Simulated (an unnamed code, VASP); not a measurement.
# Cross-check of Li2Se between VASP and the unnamed code, part 2 of 2

Aim: how closely do two programs agree when they are given the same cell, functional and k mesh?  The cell comes out of the VASP series on this material, whose earlier steps may have relaxed, scaled or displaced it; both programs get it as it stands.

VASP 6.6.1 and the unnamed code.

So far. Step 4 (Comparison): The walks stopped with 0.02 GPa left in the unnamed code and 0.03 GPa in VASP; each walk ends within a tolerance, so the volume difference is uncertain by about these residues over the bulk modulus, most in soft cells.

## Step 5: unnamed code: relaxation of cell and atoms, PBE

Level of this step: the unnamed code beside VASP: Kohn-Sham DFT, plane waves, PBE (unnamed code).

The relaxed volume is the usual yardstick between codes: its relative difference is about their pressure difference at one cell divided by the bulk modulus. The cell compared in this pair holds 54.03 Å³, against 49.94 Å³ for the pair before.

The cell comes out of the VASP series on this material, whose earlier steps may have relaxed, scaled or displaced it; both programs get it as it stands.

input.yaml

```yaml
crystal:
  lattice:
    - [0.0, 3.0005460306, 3.0005460306]
    - [3.0005460306, 0.0, 3.0005460306]
    - [3.0005460306, 3.0005460306, 0.0]
  atoms:
    - { symbol: Se, position: [0.0, 0.0, 0.0] }
    - { symbol: Li, position: [0.75, 0.75, 0.75] }
    - { symbol: Li, position: [0.25, 0.25, 0.25] }
hamiltonian:
  xc: pbe
  pseudopotentials: { kind: paw }
kpoints:
  mp_grid: { grid: [6, 6, 6] }
scf:
  occupations: { method: gaussian, width: 0.03 }
relax:
  f_tol: 0.01
  max_steps: 60
  cell: { stress_tol: 0.05 }
output:
  forces: true
  stress: true
  write_density: true
  write_potential: true
  elf: true
  volumetric_format: npy
```

Run with:

```console
> dft run input.yaml --threads 4 --pin off --max-ram 9216MiB --backend cpu --events-out ev --progress --plain --runs-dir out
```

Numbers of over 12 decimals in the logs are rounded to 6 here.

The program printed:

```text
[...]
Crystal: 3 atoms, lattice volume = 54.029 Å³
Basis set: ecut = 420 eV, 1067 PW (Γ), exchange–correlation on 60×60×60 points (8 copies of the dense FFT grid, shifted against one another)
Bands: 15, of which v1, the nominal top of the filled ones, is band 11 counted from 1 (10 counted from 0)
Symmetry: 48 space group operations
[...]
k-points: 16 of 216
[...]
k-point 15: bands = [... 7 lower, -7.5112, 1.3081, 1.7243, 1.7261, 7.6586, 10.4463, 10.9539, 12.6578]
--- Relaxed structure (2 steps of the walk, 2 accepted, 1 SCFs on fresh bases) ---
[...]
cell:  # Å, volume = 54.1601 Å³
    - [0, 3.002961, 3.002961]
    - [3.002961, 0, 3.002961]
    - [3.002961, 3.002961, 0.0]
  atoms:
    - { symbol: Se, position: [0, 0, 0] }
    - { symbol: Li, position: [0.750000, 0.750000, 0.750000] }
    - { symbol: Li, position: [0.250000, 0.250000, 0.250000] }
[key lines of the parts left out:]
SCF converged after 5 iterations
Free energy (F): -5882.265758 eV
Fermi energy:    4.892911 eV
P = ⅓ Tr σ = 0.0099 GPa (0.099 kbar)
```

Run time: 2.1 s. Hardware: 4 threads of AMD EPYC 7B13 (Zen 3), shared host; peak memory 0.39 GiB.

## Step 6: VASP: relaxation of cell and atoms, PBE

The same cell, functional, mesh and smearing now go to VASP, with its own data sets and cutoff.

INCAR

```
SYSTEM = Li2Se
PREC = Accurate
ENCUT = 650
EDIFF = 1E-06
NELM = 100
ISMEAR = 0
SIGMA = 0.03
LREAL = .FALSE.
ALGO = Normal
GGA = PE
NBANDS = 12
LORBIT = 11
LWAVE = .FALSE.
LCHARG = .FALSE.
KPAR = 4
IBRION = 2
NSW = 50
ISIF = 3
EDIFFG = -0.006
```

POSCAR

```
Li2Se
1.0
    0.0000000000      3.0005460306      3.0005460306
    3.0005460306      0.0000000000      3.0005460306
    3.0005460306      3.0005460306      0.0000000000
Se Li
1 2
Direct
    0.0000000000      0.0000000000      0.0000000000
    0.7500000000      0.7500000000      0.7500000000
    0.2500000000      0.2500000000      0.2500000000
```

KPOINTS

```
Automatic mesh
0
Gamma
6 6 6
0 0 0
```

Potentials, in the order of the species: Se and Li_sv (PBE family, release 64).

Run with:

```console
> mpirun -np 4 vasp_std
```

The program printed:

```text
[banner, memory and clock lines left out]
running    4 mpi-ranks, on    1 nodes
[...]
LDA part: xc-table for (Slater+PW92), standard interpolation
 POSCAR, INCAR and KPOINTS ok, starting setup
[...]
entering main loop
       N       E                     dE             d eps       ncg     rms          rms(c)
DAV:   1     0.470431054962E+02    0.47043E+02   -0.61242E+03   384   0.113E+03
DAV:   2    -0.366654146339E+01   -0.50710E+02   -0.48199E+02   456   0.215E+02
DAV:   3    -0.111634397235E+02   -0.74969E+01   -0.74636E+01   712   0.502E+01
DAV:   4    -0.113099038960E+02   -0.14646E+00   -0.14640E+00   512   0.104E+01
[...]
DAV:  12    -0.111313574784E+02   -0.62892E-05   -0.83296E-06   428   0.174E-02    0.106E-02
DAV:  13    -0.111313558891E+02    0.15893E-05   -0.50325E-07   388   0.558E-03    0.130E-03
DAV:  14    -0.111313557606E+02    0.12854E-06   -0.60276E-08   216   0.213E-03
   1 F= -.11131356E+02 E0= -.11131356E+02  d E =-.111314E+02
[...]
reached required accuracy - stopping structural energy minimisation
```

From OUTCAR (step 6):

```text
  Total       -0.0040684     -0.0040684     -0.0040684      0.0000000      0.0000000     -0.0000000
  in kB       -0.1206444     -0.1206444     -0.1206444      0.0000000      0.0000000     -0.0000000
  external PRESSURE =      -0.1206444 kB  Pullay stress =       0.0000000 kB

 POSITION                                       TOTAL-FORCE (eV/Angst)
 -----------------------------------------------------------------------------------
      0.00000      0.00000      0.00000        -0.000000      0.000000     -0.000000
      4.50082      4.50082      4.50082         0.000000      0.000000      0.000000
      1.50027      1.50027      1.50027        -0.000000     -0.000000     -0.000000
 -----------------------------------------------------------------------------------
    total drift:                                0.000000      0.000000      0.000000

  FREE ENERGIE OF THE ION-ELECTRON SYSTEM (eV)
  ---------------------------------------------------
  free  energy   TOTEN  =       -11.1313557606 eV

  energy  without entropy=      -11.1313557606  energy(sigma->0) =      -11.13135576

[... 2 parts as in an earlier step ...]

[... 2 further parts left out ...]
[key lines of the parts left out:]
E-fermi :   1.1444
```

## Step 7: Side by side

What differs besides the data sets and the points named for the pairs above, as far as they apply: VASP leaves aspherical gradient terms in its spheres out (LASPH is not set), the unnamed code keeps them. Total energies have different zeros and are not compared.

Both answers:

| quantity | unnamed code | VASP | difference |
| --- | --- | --- | --- |
| volume (Å³) | 54.16 | 54.03 | +0.24 % |
| edge a after relaxation, in the typed setting (Å) | 4.247 | 4.243 | +0.08 % |

The walks stopped with 0.01 GPa left in the unnamed code and -0.01 GPa in VASP; each walk ends within a tolerance, so the volume difference is uncertain by about these residues over the bulk modulus, most in soft cells.

## Step 8: Results

- difference in volume (relaxation of cell and atoms, LDA): 0.15 %
- difference in volume (relaxation of cell and atoms, PBE): 0.24 %

The difference in volume is 0.24 % (relaxation of cell and atoms, PBE), within the 1.2 % picked in this series as the mark of a large difference, as far as the stopping tolerances let one tell. How closely two codes agree says nothing of how well the functional describes the real material.

[Lines on the potential files, build, host, timing and source positions are cut from VASP's logs without a mark.]

[Logs are printed without paths, hosts, clocks, repeated set-up lines and the standing remarks that a program may print on its own settings, such as how far it seeks lower states.]

[Hosts, paths, dates, database ids (printed as entryN), source tags and the programs' standing remarks are cut or masked in the printed files.]
